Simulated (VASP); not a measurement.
**LiBr: lattice, stiffness and zone-centre modes**

What lattice, stiffness and vibrations does LiBr have at one level of theory? The starting structure is a measured crystal structure from the Crystallography Open Database. All runs use LDA.

Main program and level: VASP 6.6.1; Kohn-Sham DFT with plane waves and PAW; LDA.

## (1) Set-up

Symmetry: Fm-3m, No. 225, cubic system. Conventional cell: a = 5.501 Å, b = 5.501 Å, c = 5.501 Å, α = 90.00°, β = 90.00°, γ = 90.00°. Nearest to Br lie 6 Li at 2.75 Å. Nearest to Li lie 6 Br at 2.75 Å. Farther neighbours and most contacts between anions are not listed.

As a file:

```xyz
2
Lattice="0.0000 2.7506 2.7506 2.7506 0.0000 2.7506 2.7506 2.7506 0.0000" Properties=species:S:1:pos:R:3 pbc="T T T"
Br    2.7506    2.7506    2.7506
Li    0.0000    0.0000    0.0000
```

## (2) Relaxation

This run starts from the cell of an earlier relaxation, which isn't shown; the restart sets up the plane waves anew.

Input file INCAR:

```
SYSTEM = LiBr
PREC = Accurate
ENCUT = 700
EDIFF = 1E-07
NELM = 100
ISMEAR = 0
SIGMA = 0.03
LREAL = .FALSE.
ALGO = Normal
GGA = CA
NBANDS = 11
LORBIT = 11
LWAVE = .FALSE.
LCHARG = .FALSE.
KPAR = 4
IBRION = 2
NSW = 50
ISIF = 3
EDIFFG = -0.002
```

Input file POSCAR:

```
LiBr
1.0
    0.0000000000      2.6544075579      2.6544075579
    2.6544075579      0.0000000000      2.6544075579
    2.6544075579      2.6544075579      0.0000000000
Br Li
1 1
Direct
    0.5000000000      0.5000000000      0.5000000000
    0.0000000000      0.0000000000      0.0000000000
```

Input file KPOINTS:

```
Automatic mesh
0
Gamma
6 6 6
0 0 0
```

PAW data sets: Br and Li_sv (LDA family, release 64).

The run is started by

```sh
> mpirun -np 4 vasp_std
```

The log of the run:

```text
[banner, memory and clock lines left out]
running    4 mpi-ranks, on    1 nodes
 distrk:  each k-point on    1 cores,    4 groups
 distr:  one band on    1 cores,    1 groups

 POSCAR found type information on POSCAR BrLi
 POSCAR found :  2 types and       2 ions
 LDA part: xc-table for (Slater(with rela. corr.)+CA(PZ))
 , standard interpolation
 POSCAR, INCAR and KPOINTS ok, starting setup
 FFT: planning ... GRIDC
 FFT: planning ... GRID_SOFT
 FFT: planning ... GRID
 WAVECAR not read
 entering main loop
       N       E                     dE             d eps       ncg     rms          rms(c)
DAV:   1     0.499979123102E+02    0.49998E+02   -0.45993E+03   352   0.101E+03
DAV:   2    -0.463855886979E+01   -0.54636E+02   -0.51202E+02   489   0.155E+02
DAV:   3    -0.734793814506E+01   -0.27094E+01   -0.27000E+01   441   0.369E+01
DAV:   4    -0.740912719981E+01   -0.61189E-01   -0.61138E-01   503   0.590E+00
DAV:   5    -0.740988075653E+01   -0.75356E-03   -0.75355E-03   448   0.560E-01    0.212E+00
DAV:   6    -0.737792017399E+01    0.31961E-01   -0.42175E-02   462   0.967E-01    0.131E+00
DAV:   7    -0.737224194621E+01    0.56782E-02   -0.22978E-02   505   0.786E-01    0.409E-01
DAV:   8    -0.737216196582E+01    0.79980E-04   -0.18137E-03   430   0.274E-01    0.516E-02
DAV:   9    -0.737215641456E+01    0.55513E-05   -0.54758E-05   473   0.506E-02    0.165E-02
DAV:  10    -0.737216032280E+01   -0.39082E-05   -0.37600E-06   439   0.144E-02    0.430E-03
DAV:  11    -0.737216030073E+01    0.22069E-07   -0.72402E-07   415   0.551E-03
   1 F= -.73721603E+01 E0= -.73721603E+01  d E =-.737216E+01
 curvature:   0.00 expect dE= 0.000E+00 dE for cont linesearch  0.000E+00
 trial: gam= 0.00000 g(F)=  0.458E-61 g(S)=  0.122E-08 ort = 0.000E+00 (trialstep = 0.100E+01)
 search vector abs. value=  0.132E-08
 reached required accuracy - stopping structural energy minimisation
```

Elapsed: 8.2 s, on 4 MPI ranks of AMD EPYC 7R43, shared host; peak memory 0.47 GiB.

The logs omit lines about the potential files and the build; timing stands in the text.

OUTCAR, selected parts (step 2):

```text
ion  position               nearest neighbor table
   1  0.500  0.500  0.500-   2 2.65   2 2.65   2 2.65   2 2.65   2 2.65   2 2.65
   2  0.000  0.000  0.000-   1 2.65   1 2.65   1 2.65   1 2.65   1 2.65   1 2.65

  LATTYP: Found a face centered cubic cell.
 ALAT       =     5.3088151158

 Subroutine GETGRP returns: Found 48 space group operations
 (whereof 48 operations were pure point group operations)

The static configuration has the point symmetry O_h .

 Found     16 irreducible k-points:

   k-points           NKPTS =     16   k-points in BZ     NKDIM =     16   number of bands    NBANDS=     11

   dimension x,y,z NGX =    32 NGY =   32 NGZ =   32
   dimension x,y,z NGXF=    64 NGYF=   64 NGZF=   64

   ENCUT  =  700.0 eV  51.45 Ry    7.17 a.u.   8.10  8.10  8.10*2*pi/ulx,y,z

   NELECT =      10.0000    total number of electrons

 k-points in reciprocal lattice and weights: Automatic mesh
   0.00000000  0.00000000  0.00000000       0.005
   0.16666667  0.00000000  0.00000000       0.037
   0.33333333  0.00000000  0.00000000       0.037
   0.50000000  0.00000000  0.00000000       0.019
   0.16666667  0.16666667  0.00000000       0.028
   0.33333333  0.16666667  0.00000000       0.111
   0.50000000  0.16666667  0.00000000       0.111
  -0.33333333  0.16666667  0.00000000       0.111
  -0.16666667  0.16666667  0.00000000       0.056
[...]
-0.33333333  0.33333333  0.16666667       0.111
  -0.33333333  0.50000000  0.16666667       0.056

 average (electrostatic) potential at core
       1 -68.7234       2 -64.9588

 E-fermi :   1.4158

 k-point     1 :       0.0000    0.0000    0.0000
  band No.  band energies     occupation
      1     -42.1091      2.00000
      2     -12.7510      2.00000
      3       1.1040      2.00000
      4       1.1040      2.00000
      5       1.1040      2.00000
      6       6.2767      0.00000
      7      11.5376      0.00000
      8      11.5376      0.00000
      9      11.5376      0.00000
     10      13.4912      0.00000
    ...

 k-point     2 :       0.1667    0.0000    0.0000
  band No.  band energies     occupation
      1     -42.1085      2.00000
      2     -12.6108      2.00000
      3      -0.0132      2.00000
      4       1.0169      2.00000
      5       1.0169      2.00000
      6       7.0341      0.00000
      7      10.6853      0.00000
      8      11.0157      0.00000
      9      11.0157      0.00000
     10      12.7219      0.00000
    ...

 k-point     3 :       0.3333    0.0000    0.0000
  band No.  band energies     occupation
      1     -42.1075      2.00000
      2     -12.3031      2.00000
      3      -1.6326      2.00000
      4       0.8600      2.00000
      5       0.8600      2.00000
      6       6.8461      0.00000
      7       9.5379      0.00000
      8       9.5379      0.00000
      9      12.1766      0.00000
     10      14.6891      0.00000
    ...

  Total       -0.0001301     -0.0001301     -0.0001301     -0.0000000     -0.0000000      0.0000000
  in kB       -0.0055709     -0.0055709     -0.0055709     -0.0000000     -0.0000000      0.0000000
  external PRESSURE =      -0.0055709 kB  Pullay stress =       0.0000000 kB

  energy-cutoff  :      700.00
  volume of cell :       37.41
      direct lattice vectors                 reciprocal lattice vectors
     0.000000000  2.654407558  2.654407558    -0.188365949  0.188365949  0.188365949
     2.654407558  0.000000000  2.654407558     0.188365949 -0.188365949  0.188365949
     2.654407558  2.654407558  0.000000000     0.188365949  0.188365949 -0.188365949

 POSITION                                       TOTAL-FORCE (eV/Angst)
 -----------------------------------------------------------------------------------
      2.65441      2.65441      2.65441        -0.000000     -0.000000     -0.000000
      0.00000      0.00000      0.00000         0.000000      0.000000      0.000000
 -----------------------------------------------------------------------------------
    total drift:                                0.000000     -0.000000      0.000000

  FREE ENERGIE OF THE ION-ELECTRON SYSTEM (eV)
  ---------------------------------------------------
  free  energy   TOTEN  =        -7.3721603007 eV

  energy  without entropy=       -7.3721603007  energy(sigma->0) =       -7.37216030

 reached required accuracy - stopping structural energy minimisation

 total charge
# of ion       s       p       d       tot
------------------------------------------
    1        1.603   3.311   0.007   4.921
    2        2.009   0.053   0.000   2.061
--------------------------------------------------
tot          3.611   3.364   0.007   6.982

[... 3 further parts left out ...]
```

CONTCAR:

```
LiBr
   1.00000000000000
     0.0000000000000000    2.6544075578999999    2.6544075578999999
     2.6544075578999999    0.0000000000000000    2.6544075578999999
     2.6544075578999999    2.6544075578999999    0.0000000000000000
  Br              Li
     1     1
Direct
     0.5000000000000000    0.5000000000000000    0.5000000000000000
     0.0000000000000000    0.0000000000000000    0.0000000000000000
```

The run keeps the 48 symmetry operations of its start, so it cannot find a distortion of lower symmetry.

The relaxed cell holds 18.703 Å³ an atom, with a = 5.309 Å (-3.5 % against the database cell). Pressures at 0.985 and 1.015 times this volume, from two more relaxations that aren't shown, give a bulk modulus of 33.5 GPa.

## (3) Elastic constants

Input file INCAR:

```
SYSTEM = LiBr
PREC = Accurate
ENCUT = 1000
EDIFF = 1E-08
NELM = 100
ISMEAR = 0
SIGMA = 0.03
LREAL = .FALSE.
ALGO = Normal
GGA = CA
NBANDS = 11
LORBIT = 11
LWAVE = .FALSE.
LCHARG = .FALSE.
KPAR = 4
IBRION = 6
NFREE = 2
POTIM = 0.015
ISIF = 3
NSW = 1
```

POSCAR is that of step 2.

Input file KPOINTS:

```
Automatic mesh
0
Gamma
8 8 8
0 0 0
```

The run is started by

```sh
> mpirun -np 4 vasp_std
```

The log of the run:

```text
[... set-up lines as in an earlier step ...]
 entering main loop
       N       E                     dE             d eps       ncg     rms          rms(c)
DAV:   1     0.567223878120E+02    0.56722E+02   -0.60898E+03   638   0.134E+03
DAV:   2    -0.379437713172E+01   -0.60517E+02   -0.56397E+02   835   0.178E+02
DAV:   3    -0.732849624287E+01   -0.35341E+01   -0.35239E+01   794   0.453E+01
DAV:   4    -0.740782064552E+01   -0.79324E-01   -0.79254E-01   915   0.681E+00
[...]
DAV:  11    -0.737182790705E+01    0.10372E-07   -0.78884E-07   761   0.584E-03    0.355E-03
DAV:  12    -0.737182787168E+01    0.35375E-07   -0.11364E-07   762   0.215E-03    0.349E-04
DAV:  13    -0.737182787148E+01    0.19190E-09   -0.52429E-09   457   0.522E-04
   1 F= -.73718279E+01 E0= -.73718279E+01  d E =-.567415E-17
[... from here on, the cycles between the ionic steps are left out ...]
   2 F= -.73703950E+01 E0= -.73703950E+01  d E =-.419999E-42
   3 F= -.73699718E+01 E0= -.73699718E+01  d E =-.126646E-27
   4 F= -.73703950E+01 E0= -.73703950E+01  d E =-.421747E-42
   5 F= -.73699718E+01 E0= -.73699718E+01  d E =-.126521E-27
   6 F= -.73703950E+01 E0= -.73703950E+01  d E =-.421683E-42
   7 F= -.73699718E+01 E0= -.73699718E+01  d E =-.130177E-27
   8 F= -.73712471E+01 E0= -.73712471E+01  d E =-.914821E-15
   9 F= -.73712470E+01 E0= -.73712470E+01  d E =-.930169E-15
  10 F= -.73712471E+01 E0= -.73712471E+01  d E =-.932185E-15
  11 F= -.73712471E+01 E0= -.73712471E+01  d E =-.949140E-15
  12 F= -.73712471E+01 E0= -.73712471E+01  d E =-.931223E-15
  13 F= -.73712471E+01 E0= -.73712471E+01  d E =-.961930E-15
  14 F= -.73717249E+01 E0= -.73717249E+01  d E =-.539051E-17
  15 F= -.73717249E+01 E0= -.73717249E+01  d E =-.540174E-17
  16 F= -.73717244E+01 E0= -.73717244E+01  d E =-.539501E-17
  17 F= -.73717244E+01 E0= -.73717244E+01  d E =-.540439E-17
 Finite differences progress:
  Degree of freedom:   8/  8
  Displacement:        2/  2
  Total:              16/ 16
```

Run time: 12 min. Hardware: 4 MPI ranks; peak memory 1.4 GiB.

Parts of OUTCAR (step 3):

```text
  Total        0.0095313      0.0072163      0.0072163      0.0000000     -0.0000000      0.0000000
  in kB        0.4082520      0.3090934      0.3090934      0.0000000     -0.0000000      0.0000000
  external PRESSURE =       0.3421463 kB  Pullay stress =       0.0000000 kB

 POSITION                                       TOTAL-FORCE (eV/Angst)
 -----------------------------------------------------------------------------------
      2.65441      2.65441      2.65441        -0.013716      0.000000      0.000000
     -0.01500      0.00000      0.00000         0.013716      0.000000      0.000000
 -----------------------------------------------------------------------------------
    total drift:                                0.000028     -0.000000     -0.000000

  FREE ENERGIE OF THE ION-ELECTRON SYSTEM (eV)
  ---------------------------------------------------
  free  energy   TOTEN  =        -7.3717243676 eV

  energy  without entropy=       -7.3717243676  energy(sigma->0) =       -7.37172437

[... 3 further parts left out ...]
[key lines of the parts left out:]
E-fermi :   1.2722
```

The last energy, forces and stress in OUTCAR belong to the last displaced cell, not to that of POSCAR.

The elastic tensor has C11 = 62.6, C12 = 18.9, C44 = 22.2 GPa; its Hill averages are a bulk modulus of 33.5 and a shear modulus of 22.1 GPa.

## (4) Modes of the relaxed cell

Input file INCAR:

```
SYSTEM = LiBr
PREC = Accurate
ENCUT = 700
EDIFF = 1E-08
NELM = 100
ISMEAR = 0
SIGMA = 0.03
LREAL = .FALSE.
ALGO = Normal
GGA = CA
NBANDS = 11
LORBIT = 11
LWAVE = .FALSE.
LCHARG = .FALSE.
KPAR = 4
IBRION = 8
LEPSILON = .TRUE.
LPEAD = .TRUE.
ISIF = 2
```

POSCAR is that of step 3.

Input file KPOINTS:

```
Automatic mesh
0
Gamma
14 14 14
0 0 0
```

The run is started by

```sh
> mpirun -np 4 vasp_std
```

The log of the run:

```text
[... set-up lines as in an earlier step ...]
 entering main loop
       N       E                     dE             d eps       ncg     rms          rms(c)
DAV:   1     0.459286344234E+02    0.45929E+02   -0.46915E+03  2288   0.101E+03
DAV:   2    -0.456028405235E+01   -0.50489E+02   -0.47974E+02  2887   0.154E+02
DAV:   3    -0.733766132747E+01   -0.27774E+01   -0.27689E+01  2942   0.386E+01
DAV:   4    -0.740956271712E+01   -0.71901E-01   -0.71831E-01  3234   0.605E+00
[...]
DAV:  11    -0.737282485709E+01    0.35127E-08   -0.77414E-07  2798   0.577E-03    0.352E-03
DAV:  12    -0.737282482202E+01    0.35076E-07   -0.98991E-08  2743   0.201E-03    0.547E-04
DAV:  13    -0.737282482111E+01    0.90449E-09   -0.85698E-09  1624   0.601E-04
   1 F= -.73728248E+01 E0= -.73728248E+01  d E =-.664012E-22
 Linear response reoptimize wavefunctions to high precision
DAV:   1    -0.737282482100E+01    0.11789E-09   -0.49509E-10  1823   0.176E-04
DAV:   2    -0.737282482101E+01   -0.11369E-10   -0.53961E-11  1468   0.627E-05
 Linear response to external field (no local field effect), progress :
[...]
RMM:  15    -0.135297793381E+00    0.94895E-10   -0.98249E-08  9846   0.572E-05    0.533E-07
 first order change of Fermi-energy   0.26540E-03
 force on displaced ion       1 direction 1 :  -0.919   0.000   0.000
 Born effective charge ion    1 direction 1 :  -1.212   0.000   0.000
 Linear response progress:
  Degree of freedom:   2/  2
       N       E                     dE             d eps       ncg     rms          rms(c)
RMM:   1    -0.161405747371E+00   -0.16141E+00    0.21133E+00  6918   0.179E+01
RMM:   2    -0.165921494905E+00   -0.45157E-02   -0.17277E-02  9755   0.100E+00    0.102E-01
RMM:   3    -0.166018194045E+00   -0.96699E-04   -0.33387E-03 11765   0.376E-01    0.545E-02
RMM:   4    -0.165906441021E+00    0.11175E-03   -0.68940E-04 12100   0.181E-01    0.520E-03
[...]
RMM:  22    -0.165988222286E+00   -0.22132E-07    0.46306E-07  9079   0.704E-04    0.437E-04
RMM:  23    -0.165988249204E+00   -0.26918E-07    0.39132E-07  9471   0.628E-04    0.462E-04
RMM:  24    -0.165988257076E+00   -0.78713E-08    0.33279E-07  6581   0.560E-04    0.483E-04
 first order change of Fermi-energy   0.21691E-03
 force on displaced ion       2 direction 1 :  -0.911   0.000   0.000
 Born effective charge ion    2 direction 1 :   1.211   0.000   0.000
 Born effective charges drift removed
 Linear response finished
```

Run time: 13 min. Hardware: 4 MPI ranks; peak memory 3 GiB; 50 min of CPU time.

OUTCAR, selected parts (step 4):

```text
  Total       -0.0061585     -0.0061585     -0.0061585     -0.0000000      0.0000000     -0.0000000
  in kB       -0.2637876     -0.2637876     -0.2637876     -0.0000000      0.0000000     -0.0000000
  external PRESSURE =      -0.2637876 kB  Pullay stress =       0.0000000 kB

 MACROSCOPIC STATIC DIELECTRIC TENSOR (including local field effects in DFT)
 ------------------------------------------------------
           3.693771     0.000000    -0.000000
           0.000000     3.693771    -0.000000
           0.000000     0.000000     3.693771
 ------------------------------------------------------

 MACROSCOPIC STATIC DIELECTRIC TENSOR IONIC CONTRIBUTION
 ------------------------------------------------------
           7.761507     0.000000     0.000000
           0.000000     7.761507     0.000000
           0.000000     0.000000     7.761507
 ------------------------------------------------------

[... 2 parts as in an earlier step ...]

[... 1 further part left out ...]
```

The zone-centre modes at 18.703 Å³ an atom are T1u 196.1 cm⁻¹.

## (5) Modes at 0.97 of that volume

Shape and positions were first relaxed at this volume, in a run that isn't shown.

INCAR is that of step 4.

Input file POSCAR:

```
LiBr
1.0
    0.0000000000      2.6275935271      2.6275935271
    2.6275935271      0.0000000000      2.6275935271
    2.6275935271      2.6275935271      0.0000000000
Br Li
1 1
Direct
    0.5000000000      0.5000000000      0.5000000000
    0.0000000000      0.0000000000      0.0000000000
```

KPOINTS is that of step 4.

The run is started by

```sh
> mpirun -np 4 vasp_std
```

The log of the run:

```text
[... set-up lines as in an earlier step ...]
 entering main loop
       N       E                     dE             d eps       ncg     rms          rms(c)
DAV:   1     0.444015828001E+02    0.44402E+02   -0.48329E+03  2288   0.102E+03
DAV:   2    -0.472306607700E+01   -0.49125E+02   -0.46961E+02  2946   0.153E+02
DAV:   3    -0.734227394151E+01   -0.26192E+01   -0.26118E+01  2989   0.376E+01
DAV:   4    -0.740456535781E+01   -0.62291E-01   -0.62233E-01  3194   0.571E+00
[...]
DAV:  11    -0.736871801908E+01   -0.72164E-08   -0.72318E-07  2791   0.563E-03    0.360E-03
DAV:  12    -0.736871798372E+01    0.35356E-07   -0.10684E-07  2723   0.205E-03    0.415E-04
DAV:  13    -0.736871798329E+01    0.43258E-09   -0.71802E-09  1630   0.575E-04
   1 F= -.73687180E+01 E0= -.73687180E+01  d E =-.116623E-46
 Linear response reoptimize wavefunctions to high precision
DAV:   1    -0.736871798309E+01    0.19986E-09   -0.52049E-10  1834   0.176E-04
DAV:   2    -0.736871798309E+01    0.18190E-11   -0.52541E-11  1489   0.615E-05
 Linear response to external field (no local field effect), progress :
[...]
RMM:  15    -0.134797121157E+00   -0.36818E-08   -0.34065E-08  9510   0.266E-05    0.664E-07
 first order change of Fermi-energy   0.42870E-03
 force on displaced ion       1 direction 1 :  -1.099   0.000   0.000
 Born effective charge ion    1 direction 1 :  -1.203   0.000   0.000
 Linear response progress:
  Degree of freedom:   2/  2
       N       E                     dE             d eps       ncg     rms          rms(c)
RMM:   1    -0.162241940162E+00   -0.16224E+00    0.23124E+00  6939   0.183E+01
RMM:   2    -0.166885551223E+00   -0.46436E-02   -0.17260E-02  9730   0.101E+00    0.989E-02
RMM:   3    -0.166993022295E+00   -0.10747E-03   -0.33056E-03 11734   0.377E-01    0.523E-02
RMM:   4    -0.166895937888E+00    0.97084E-04   -0.68563E-04 12067   0.180E-01    0.523E-03
[...]
RMM:  22    -0.166975599651E+00   -0.25715E-08    0.19777E-06  7844   0.860E-04    0.405E-04
RMM:  23    -0.166975615594E+00   -0.15944E-07    0.18804E-06  6601   0.762E-04    0.429E-04
RMM:  24    -0.166975630189E+00   -0.14595E-07    0.18330E-06  6709   0.689E-04    0.448E-04
 first order change of Fermi-energy  -0.58241E-04
 force on displaced ion       2 direction 1 :  -1.097   0.000   0.000
 Born effective charge ion    2 direction 1 :   1.203   0.000   0.000
 Born effective charges drift removed
 Linear response finished
```

Elapsed: 14 min, on 4 MPI ranks; peak memory 2.8 GiB.

(Part 1 of 2 ends here.)

[Lines on the potential files, build, host, timing and source positions are cut from VASP's logs without a mark.]

[Logs are printed without paths, hosts, clocks, repeated set-up lines and the standing remarks that a program may print on its own settings, such as how far it seeks lower states.]

[Hosts, paths, dates, database ids (printed as entryN), source tags and the programs' standing remarks are cut or masked in the printed files.]
